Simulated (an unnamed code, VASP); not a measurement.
# AlCo: VASP beside the unnamed code

Aim: how closely do two programs agree when they are given the same cell, functional and k mesh? The structure shown is the end of the unnamed-code relaxation below.

Main program and level: unnamed code; plane waves, with VASP 6.6.1 beside it; PBEsol.

### Step 1. The structure

The structure is orthorhombic, space group Cmmm (No. 65). Conventional cell: a = 3.832 Å, b = 3.989 Å, c = 2.890 Å, α = 90.00°, β = 90.00°, γ = 90.00°. Al has 8 Co at 2.40 to 2.46 Å nearest. Nearest to Co lie 8 Al at 2.40 to 2.46 Å. Farther neighbours are not listed.

### Step 2. The unnamed code: relaxation, PBEsol

The unnamed code runs on its PAW soft_1 files.

This run makes the geometry at which the two programs are then compared.

Input file input.yaml:

```yaml
crystal:
  lattice:
    - [2.765358308, -0.0560377377, 0.0]
    - [-0.0560377377, 2.765358308, 0.0]
    - [0.0, 0.0, 2.8702544565]
  atoms:
    - { symbol: Al, position: [0.0, 0.0, 0.0] }
    - { symbol: Co, position: [0.5, 0.5, 0.5] }
  conventional_axes: [[1, 1, 0], [-1, 1, 0], [0, 0, 1]]
kpoints:
  mp_grid: { grid: [16, 16, 16] }
hamiltonian:
  xc: pbesol
  pseudopotentials: { kind: paw, paw: { folder: soft_1 }, xc_functional: pbe }
scf:
  occupations: { method: methfessel_paxton, width: 0.2 }
output:
  forces: true
  stress: true
  eigenvalues: true
relax:
  adjacent_minimum: "off"
  f_tol: 0.001
  max_steps: 60
  cell: { stress_tol: 0.01, fix: [a, angles] }
```

Run with:

```
$ dft run input.yaml --threads 4 --pin off --max-ram 10240MiB --backend cpu --events-out ev --progress --plain --runs-dir out
```

Numbers of over 12 decimals in the logs are rounded to 6 here.

Log:

```text
Engine: dft, aarch64-unknown-linux-gnu
Pseudopotentials: kind: paw
Pseudopotential: Al, paw, valence charge 3, recommended cutoff 420 eV (normal), soft_1/Al.paw
Pseudopotential: Co, paw, valence charge 17, recommended cutoff 420 eV (normal), soft_1/Co.paw
Functional definition: PBEsol
  exchange = pbesol_x
  correlation = pbesol_c
Crystal: 2 atoms, lattice volume = 21.940 Å³
Basis set: ecut = 420 eV, 441 PW (Γ), exchange–correlation on 40×40×40 points (8 copies of the dense FFT grid, shifted against one another)
Bands: 14, of which v1, the nominal top of the filled ones, is band 10 counted from 1 (9 counted from 0)
Symmetry: 8 space group operations
Space group: Cmmm (ITA 65), of the structure as read, at distance tolerance 2.8e-5 Å
k-points: 657 of 4096
Non-local potential: Al, projectors of the file, l = 0: 2, l = 1: 2, l = 2: 1
Non-local potential: Co, projectors of the file, l = 0: 3, l = 1: 2, l = 2: 3, l = 3: 1
PAW form: soft (Blöchl's): semilocal exchange-correlation on the pseudo side does not see the compensation charge
PAW frozen core: Al, regenerated for the run's functional, and the local potential with it (the file was generated under x = pbe(κ = 0.804, μ = 0.219515), c = pbe(β = 0.066725))
PAW frozen core: Co, regenerated for the run's functional, and the local potential with it (the file was generated under x = pbe(κ = 0.804, μ = 0.219515), c = pbe(β = 0.066725))
PAW one-centre angular grid: Al, 110 points (default); XC on 64 Gauss nodes
PAW one-centre angular grid: Co, 590 points (default); XC on 64 Gauss nodes
Initial density: superposition of atomic densities (chi_scale 0.1, normalization cell, long waves kept (reshape's long-wave potential 0.00 eV rms))
Initial wavefunctions: pseudopotential atomic-orbital guess
Functional: x = pbesol(κ = 0.804, μ = 0.123457), c = pbesol(β = 0.046)
SCF iter   1: F=—  HF=-5618.947738 eV  |F-HF|=—  |Δ(HF+E_count)|=         —  Δρ=6.72e-2  dr2=8.43e-1  ethr=3.10e-3  ⟨swp⟩=4.1  Hψ=41888  notcnv=0
preconditioner: auto → none  [metal: Δε(μ)=0.003 eV  Ē_g=8.865 eV  σ=0.200 eV  W_gap=0.01  n_scr=6 (ndim 8)  ℏωp=27.5 eV  f_vac=0.000  D(μ)=0.86/eV (n_scr^D=6)  sad-step TF]
SCF iter   2: F=—  HF=-5618.934826 eV  |F-HF|=—  |Δ(HF+E_count)|=   1.29e-2  S|Δr|=    0.00e0  Δρ=7.44e-2  dr2=1.06e0  ethr=3.10e-3  ⟨swp⟩=1.0  Hψ=14455  notcnv=0
SCF iter   3: F=—  HF=-5618.749077 eV  |F-HF|=—  |Δ(HF+E_count)|=   1.86e-1  S|Δr|=    0.00e0  Δρ=1.41e-2  dr2=3.56e-2  ethr=3.10e-3  ⟨swp⟩=2.1  Hψ=12235  notcnv=0
SCF iter   4: F=—  HF=-5618.742019 eV  |F-HF|=—  |Δ(HF+E_count)|=   7.06e-3  S|Δr|=    0.00e0  Δρ=2.03e-3  dr2=6.13e-4  ethr=1.78e-4  ⟨swp⟩=1.1  Hψ=14061  notcnv=0  defer=12
SCF iter   5: F=—  HF=-5618.741907 eV  |F-HF|=—  |Δ(HF+E_count)|=   1.12e-4  S|Δr|=    0.00e0  Δρ=2.51e-4  dr2=6.85e-6  ethr=3.06e-6  ⟨swp⟩=2.2  Hψ=12360  notcnv=0  defer=12
SCF iter   6: F=—  HF=-5618.741923 eV  |F-HF|=—  |Δ(HF+E_count)|=   1.57e-5  S|Δr|=    0.00e0  Δρ=3.90e-5  dr2=1.89e-7  ethr=3.43e-8  ⟨swp⟩=2.4  Hψ=14177  notcnv=0  defer=12
SCF iter   7: F=-5618.741923 eV  HF=-5618.741923 eV  |F-HF|=1.78e-9  |Δ(HF+E_count)|=   5.67e-8  S|Δr|=    0.00e0  Δρ=4.54e-6  dr2=1.48e-9  ethr=5.00e-10  ⟨swp⟩=5.1  Hψ=41907  notcnv=0
SCF 1 converged in 7 iterations: F = -5618.741923 eV  dr2 = 1.48e-9
  greatest PAW one-centre occupation: 1.001 electrons in one spin orbital (limit 2), on the Co atom at site 1 (counted from 0), in its partial waves of l = 1
relax step   1: F+E_penalty+E_count = -5618.74192308 eV  Δ(F+E_penalty+E_count) = +0.000e0 eV  max|allowed force component| = 3.254e-29 eV/Å  Δτ_max = 0.0000 Å  P = +5.436 GPa  Ω = 21.940 Å³  fix = [a, alpha, beta, gamma]  reactions: a +13.630 GPa  (7 SCF iters, dr2 threshold 1.00e-7 eV, accepted)
[...]
relax step   2: F+E_penalty+E_count = -5618.74248671 eV  Δ(F+E_penalty+E_count) = -5.636e-4 eV  max|allowed force component| = 2.584e-29 eV/Å  Δτ_max = 0.0000 Å  P = +4.782 GPa  Ω = 22.011 Å³  energy of the carried Pulay correction = -3.356e-5 eV  fix = [a, alpha, beta, gamma]  reactions: a +13.020 GPa  (3 SCF iters, dr2 threshold 2.00e-7 eV, accepted)
[...]
relax step   3: F+E_penalty+E_count = -5618.74267915 eV  Δ(F+E_penalty+E_count) = -1.924e-4 eV  max|allowed force component| = 1.018e-28 eV/Å  Δτ_max = 0.0000 Å  P = +4.130 GPa  Ω = 22.083 Å³  energy of the carried Pulay correction = -6.769e-5 eV  fix = [a, alpha, beta, gamma]  reactions: a +12.370 GPa  (3 SCF iters, dr2 threshold 2.00e-7 eV, accepted)
[...]
relax step   4: F+E_penalty+E_count = -5618.74267876 eV  Δ(F+E_penalty+E_count) = +3.877e-7 eV  max|allowed force component| = 1.272e-29 eV/Å  Δτ_max = 0.0000 Å  P = +4.117 GPa  Ω = 22.085 Å³  energy of the carried Pulay correction = -6.835e-5 eV  fix = [a, alpha, beta, gamma]  reactions: a +12.353 GPa  (4 SCF iters, dr2 threshold 1.36e-9 eV, accepted)
[...]
relax step   5: F+E_penalty+E_count = -5618.74274609 eV  Δ(F+E_penalty+E_count) = -6.733e-5 eV  max|allowed force component| = 1.292e-29 eV/Å  Δτ_max = 0.0000 Å  P = +4.119 GPa  Ω = 22.085 Å³  fix = [a, alpha, beta, gamma]  reactions: a +12.354 GPa  stress off target by 3.61e-3 GPa on what of the cell is left free  SCF on the basis re-selected at this cell (its energy is not comparable with the rows above)  (5 SCF iters)
basis re-selected at this cell: Δ(F+E_penalty+E_count) = -6.733e-5 eV, ΔP = +0.002 GPa vs the last step (what re-selecting the basis moved, of the pressure what is left beyond the Pulay correction that the steps carried, after the strain that the cell walked since its last selection, with what the two solves' SCF thresholds leave and, on support functions, any second-order correction that the steps lacked; it is no m [...]
SCF converged after 5 iterations
Stability not checked: this state was not tested for a lower state beside it, because cold or Methfessel-Paxton smearing, or corrected tetrahedra, fill the levels in a way that the test cannot read (fill_not_monotonic; see scf.lower_state_search)
Free energy (F): -5618.742746 eV
Harris-Foulkes:  -5618.742746 eV  (|F-HF|=1.82e-12)
Internal energy: -5618.741493 eV  (E = F + TS)
E sigma→0 (E₀):  -5618.742433 eV
Entropy (-TS):   -0.001253 eV (-0.626 meV/atom)
Fermi energy:    15.106495 eV
--- Per-component energies (eV) ---
  E_band       = -270.901346
  E_kinetic    = 323.975290
  E_local      = -3436.831355  (includes V_loc(G=0)·N_el)
  E_nonlocal   = 450.482024
  E_hartree    = 1554.970376
  E_xc         = -132.106002
  E_vxc        = -151.694635  (∫ρ·V_xc dr)
  E_paw        = -2000.748804  (= ΣΔE_a)
  E_vpaw       = -566.773395  (= ΣTr[D̂ρ^β])
  E_aug_tail   = -0.000024  (compensation charges beyond the density's cutoff)
  E_ewald      = -2378.690557
  E_core_change = 0.207559  (= ΣΔE_core)
  E_smearing   = -0.001253  (= −TS)
  E_closure    = -0.000000  (closes the sum)
  Σ components = -5618.742746   (vs F -5618.742746, Δ=0.00e0)
--- Forces (eV/Å), atoms counted from 1 ---
  atom   1  Al    -0.00000000    -0.00000000     0.00000000
  atom   2  Co     0.00000000     0.00000000     0.00000000
  max |Σ_I F_I| component: 2.47e-29 eV/Å
--- Stress (GPa, compression-positive) ---
        6.176215       6.177289       0.000000
        6.177289       6.176215       0.000000
        0.000000       0.000000       0.003611
  P = ⅓ Tr σ = 4.1187 GPa (41.187 kbar)
--- Band table (eV; the first three rows and the last of 657) ---
  k-point 0: bands = [... 6 lower, 11.9993, 14.1874, 14.3130, 14.4087, 20.2629, 21.8199, 22.0294, 23.8670]
  k-point 1: bands = [... 6 lower, 12.0184, 14.1508, 14.2790, 14.4123, 19.6531, 21.9211, 22.1261, 24.2209]
  k-point 2: bands = [... 6 lower, 12.0735, 14.0499, 14.1848, 14.4225, 18.4711, 22.2166, 22.4088, 24.1642]
  k-point 656: bands = [... 6 lower, 11.0938, 14.8674, 15.0349, 17.2518, 17.3259, 17.9052, 19.8238, 20.3972]
--- Relaxed structure (4 steps of the walk, 4 accepted, 1 SCFs on fresh bases) ---
  F+E_penalty+E_count = -5618.74274609 eV   max|allowed force component| = 1.292e-29 eV/Å   (the final SCF, on the basis selected at the relaxed cell)
  cell:  # Å, volume = 22.0846 Å³
    - [2.764991, -0.055671, 0.0]
    - [-0.055671, 2.764991, 0.0]
    - [0.0, 0.0, 2.889868]
  atoms:
    - { symbol: Al, position: [0, 0, 0] }
    - { symbol: Co, position: [0.5, 0.5, 0.500000] }
```

Elapsed: 15 s, on 4 threads of Arm Neoverse V1, shared host; peak memory 0.51 GiB.

In the SCF lines HF is the Harris–Foulkes energy and dr2 the Hartree energy of the density residual, in eV; the loop may stop once dr2 is under the threshold and the program's other checks hold. Hψ counts applications of the Hamiltonian.

### Step 3. VASP: single point, PBEsol, pair 1

The same cell, functional, mesh and smearing now go to VASP, with its own data sets.

Lines of VASP's logs that name or quote its potential files are left out.

Input file INCAR:

```
SYSTEM = AlCo
PREC = Accurate
ENCUT = 600
EDIFF = 1E-06
NELM = 120
ISMEAR = 1
SIGMA = 0.2
LREAL = .FALSE.
ALGO = Normal
GGA = PS
NBANDS = 12
LASPH = .TRUE.
LORBIT = 11
LWAVE = .FALSE.
LCHARG = .FALSE.
ISIF = 2
GGA_COMPAT = .FALSE.
KPAR = 2
```

Input file POSCAR:

```
AlCo
1.0
    2.7649913674     -0.0556707971      0.0000000000
   -0.0556707971      2.7649913674      0.0000000000
    0.0000000000      0.0000000000      2.8898681289
Al Co
1 1
Direct
    0.0000000000      0.0000000000      0.0000000000
    0.5000000000      0.5000000000      0.5000000000
```

Input file KPOINTS:

```
Automatic mesh
0
Gamma
16 16 16
0 0 0
```

Potentials, in the order of the species: Al and Co (PBE family, release 64).

Run with:

```
$ mpirun -np 2 vasp_std
```

Log:

```text
[banner, memory and clock lines left out]
running    2 mpi-ranks, on    1 nodes
 distrk:  each k-point on    1 cores,    2 groups
 distr:  one band on    1 cores,    1 groups

 POSCAR found type information on POSCAR AlCo
 POSCAR found :  2 types and       2 ions
|                                                                             |
|               ----> ADVICE to this user running VASP <----                  |
|                                                                             |
|     You enforced a specific xc type in the INCAR file but a different       |
|     [... a line on the potential file left out ...]
|     I HOPE YOU KNOW WHAT YOU ARE DOING!                                     |
|                                                                             |

 LDA part: xc-table for (Slater+PW92), standard interpolation
 POSCAR, INCAR and KPOINTS ok, starting setup
 FFT: planning ... GRIDC
 FFT: planning ... GRID_SOFT
 FFT: planning ... GRID
 WAVECAR not read
 entering main loop
       N       E                     dE             d eps       ncg     rms          rms(c)
DAV:   1     0.393380312604E+02    0.39338E+02   -0.58730E+03 15912   0.120E+03
DAV:   2    -0.131712648204E+02   -0.52509E+02   -0.48423E+02 16160   0.192E+02
DAV:   3    -0.149334973006E+02   -0.17622E+01   -0.17454E+01 18932   0.414E+01
DAV:   4    -0.149612510709E+02   -0.27754E-01   -0.27743E-01 17900   0.465E+00
DAV:   5    -0.149621443070E+02   -0.89324E-03   -0.89321E-03 19376   0.917E-01    0.137E+01
DAV:   6    -0.176526522360E+02   -0.26905E+01   -0.66139E+01 17640   0.112E+02    0.175E+01
DAV:   7    -0.130925333273E+02    0.45601E+01   -0.30467E+01 17732   0.711E+01    0.194E+00
DAV:   8    -0.130599921951E+02    0.32541E-01   -0.20297E-01 17280   0.367E+00    0.116E+00
DAV:   9    -0.130453234729E+02    0.14669E-01   -0.23966E-02 21124   0.196E+00    0.306E-01
DAV:  10    -0.130448403050E+02    0.48317E-03   -0.46229E-04 18284   0.190E-01    0.149E-01
DAV:  11    -0.130448155034E+02    0.24802E-04   -0.29504E-05 19456   0.548E-02    0.136E-02
DAV:  12    -0.130448142772E+02    0.12262E-05   -0.28109E-06 17916   0.176E-02    0.553E-03
DAV:  13    -0.130448141828E+02    0.94376E-07   -0.12819E-07  9220   0.407E-03
   1 F= -.13044814E+02 E0= -.13044413E+02  d E =-.120256E-02
```

From OUTCAR (step 3):

```text
ion  position               nearest neighbor table
   1  0.000  0.000  0.000-   2 2.40   2 2.40   2 2.40   2 2.40   2 2.46   2 2.46   2 2.46   2 2.46

  LATTYP: Found a base centered orthorhombic cell.
 ALAT       =     3.8315578953
 B/A-ratio  =     1.0410957623
 C/A-ratio  =     0.7542279688

 Subroutine GETGRP returns: Found  8 space group operations
 (whereof  8 operations were pure point group operations)

The static configuration has the point symmetry D_2h.

 Found    657 irreducible k-points:

   k-points           NKPTS =    657   k-points in BZ     NKDIM =    657   number of bands    NBANDS=     12

   dimension x,y,z NGX =    24 NGY =   24 NGZ =   24
   dimension x,y,z NGXF=    48 NGYF=   48 NGZF=   48

   ENCUT  =  600.0 eV  44.10 Ry    6.64 a.u.   5.52  5.52  5.77*2*pi/ulx,y,z

   NELECT =      12.0000    total number of electrons

 k-points in reciprocal lattice and weights: Automatic mesh
   0.00000000  0.00000000  0.00000000       0.000
   0.06250000 -0.00000000  0.00000000       0.001
   0.12500000 -0.00000000  0.00000000       0.001
   0.18750000 -0.00000000  0.00000000       0.001
   0.25000000 -0.00000000  0.00000000       0.001
   0.31250000 -0.00000000  0.00000000       0.001
   0.37500000 -0.00000000  0.00000000       0.001
   0.43750000  0.00000000  0.00000000       0.001
   0.50000000 -0.00000000  0.00000000       0.000
[...]
-0.43750000  0.43750000  0.50000000       0.000
   0.50000000  0.50000000  0.50000000       0.000

 average (electrostatic) potential at core
       1 -68.2312       2 -77.0378

 E-fermi :  11.0267

 k-point     1 :       0.0000    0.0000    0.0000
  band No.  band energies     occupation
    ...
      2       7.8475      2.00000
      3       7.9367      2.00000
      4      10.1062      2.00000
      5      10.2318      2.00000
      6      10.3272      2.00001
      7      16.2105      0.00000
      8      17.7669      0.00000
      9      17.9775      0.00000
     10      19.8203      0.00000
     11      20.2018      0.00000
    ...

 k-point     2 :       0.0625   -0.0000    0.0000
  band No.  band energies     occupation
    ...
      2       7.8654      2.00000
      3       7.9420      2.00000
      4      10.0755      2.00000
      5      10.2138      2.00000
      6      10.2854      2.00000
      7      16.3288      0.00000
      8      16.9890      0.00000
      9      17.9843      0.00000
     10      19.8660      0.00000
     11      20.9341      0.00000
    ...

 k-point     3 :       0.1250   -0.0000    0.0000
  band No.  band energies     occupation
    ...
      2       7.8837      2.00000
      3       7.9746      2.00000
      4       9.9533      2.00000
      5      10.1704      2.00000
      6      10.2050      2.00000
      7      15.5450      0.00000
      8      16.6688      0.00000
      9      18.2800      0.00000
     10      19.8501      0.00000
     11      22.1019      0.00000
    ...

  Total        0.8647801      0.8647801      0.0125486      0.8498323      0.0000000      0.0000000
  in kB       62.7374396     62.7374396      0.9103663     61.6530186      0.0000000      0.0000000
  external PRESSURE =      42.1284152 kB  Pullay stress =       0.0000000 kB

  energy-cutoff  :      600.00
  volume of cell :       22.08
      direct lattice vectors                 reciprocal lattice vectors
     2.764991367 -0.055670797  0.000000000     0.361811455  0.007284772  0.000000000
    -0.055670797  2.764991367  0.000000000     0.007284772  0.361811455  0.000000000
     0.000000000  0.000000000  2.889868129     0.000000000  0.000000000  0.346036551

 POSITION                                       TOTAL-FORCE (eV/Angst)
 -----------------------------------------------------------------------------------
      0.00000      0.00000      0.00000        -0.000000      0.000000      0.000000
      1.35466      1.35466      1.44493         0.000000      0.000000      0.000000
 -----------------------------------------------------------------------------------
    total drift:                                0.000000      0.000000     -0.000000

  FREE ENERGIE OF THE ION-ELECTRON SYSTEM (eV)
  ---------------------------------------------------
  free  energy   TOTEN  =       -13.0448141828 eV

  energy  without entropy=      -13.0436116267  energy(sigma->0) =      -13.04441333

 total charge
# of ion       s       p       d       tot
------------------------------------------
    1        0.401   0.450   0.000   0.851
    2        0.457   0.547   7.548   8.552
--------------------------------------------------
tot          0.857   0.997   7.548   9.402

[... 3 further parts left out ...]
```

This run has no spin polarisation, so a moment on Co, if there is one, isn't seen.

### Step 4. Comparison

Known differences besides the potentials themselves: the data sets hold 20 valence electrons in the unnamed code (on its PAW soft_1 files) and 12 in VASP; the cutoff is 420 eV in the unnamed code and 600 eV in VASP; the unnamed code makes its cores anew for this functional, VASP keeps those of its PBE data sets; the unnamed code's pressure holds a Pulay correction, VASP's none. Total energies have different zeros and are not compared.

The two programs side by side:

| quantity | unnamed code | VASP | difference |
| --- | --- | --- | --- |
| pressure (GPa) | 4.12 | 4.21 | -0.09 |

### Step 5. The unnamed code: relaxation, PBEsol

This run makes the geometry at which the two programs are then compared. The cell compared in this pair holds 22.26 Å³, against 22.08 Å³ for the pair before.

The structure compared here is the end of the unnamed-code relaxation.

Changes to input.yaml since step 2:

```diff
@@ -2,5 +2,5 @@
   lattice:
-    - [2.765358308, -0.0560377377, 0.0]
-    - [-0.0560377377, 2.765358308, 0.0]
-    - [0.0, 0.0, 2.8702544565]
+    - [2.7941111375, -0.0283463886, 0.0]
+    - [-0.0283463886, 2.7941111375, 0.0]
+    - [0.0, 0.0, 2.8359901961]
   atoms:
```

Run with:

```
$ dft run input.yaml --threads 4 --pin off --max-ram 10240MiB --backend cpu --events-out ev --progress --plain --runs-dir out
```

Log:

```text
[...]
Crystal: 2 atoms, lattice volume = 22.138 Å³
Basis set: ecut = 420 eV, 449 PW (Γ), exchange–correlation on 40×40×40 points (8 copies of the dense FFT grid, shifted against one another)
Bands: 14, of which v1, the nominal top of the filled ones, is band 10 counted from 1 (9 counted from 0)
Symmetry: 8 space group operations
[...]
k-points: 657 of 4096
[...]
k-point 656: bands = [... 6 lower, 10.9368, 14.7662, 14.8425, 17.2299, 17.2885, 17.5454, 19.5403, 20.4159]
--- Relaxed structure (4 steps of the walk, 4 accepted, 1 SCFs on fresh bases) ---
[...]
cell:  # Å, volume = 22.2620 Å³
    - [2.793890, -0.028125, 0.0]
    - [-0.028125, 2.793890, 0.0]
    - [0.0, 0.0, 2.852270]
  atoms:
    - { symbol: Al, position: [0, 0, 0.0] }
    - { symbol: Co, position: [0.500000, 0.500000, 0.500000] }
[key lines of the parts left out:]
SCF converged after 5 iterations
Free energy (F): -5618.769190 eV
Fermi energy:    15.017435 eV
P = ⅓ Tr σ = 2.0563 GPa (20.563 kbar)
```

It took 14 s on 4 threads of Arm Neoverse V1, shared host; peak memory 0.51 GiB.

(Continued in part 2 of 2.)

[Lines on the potential files, build, host, timing and source positions are cut from VASP's logs without a mark.]

[Logs are printed without paths, hosts, clocks, repeated set-up lines and the standing remarks that a program may print on its own settings, such as how far it seeks lower states.]

[Hosts, paths, dates, database ids (printed as entryN), source tags and the programs' standing remarks are cut or masked in the printed files.]

[VASP runs that did not converge can be left out without a line of their own.]
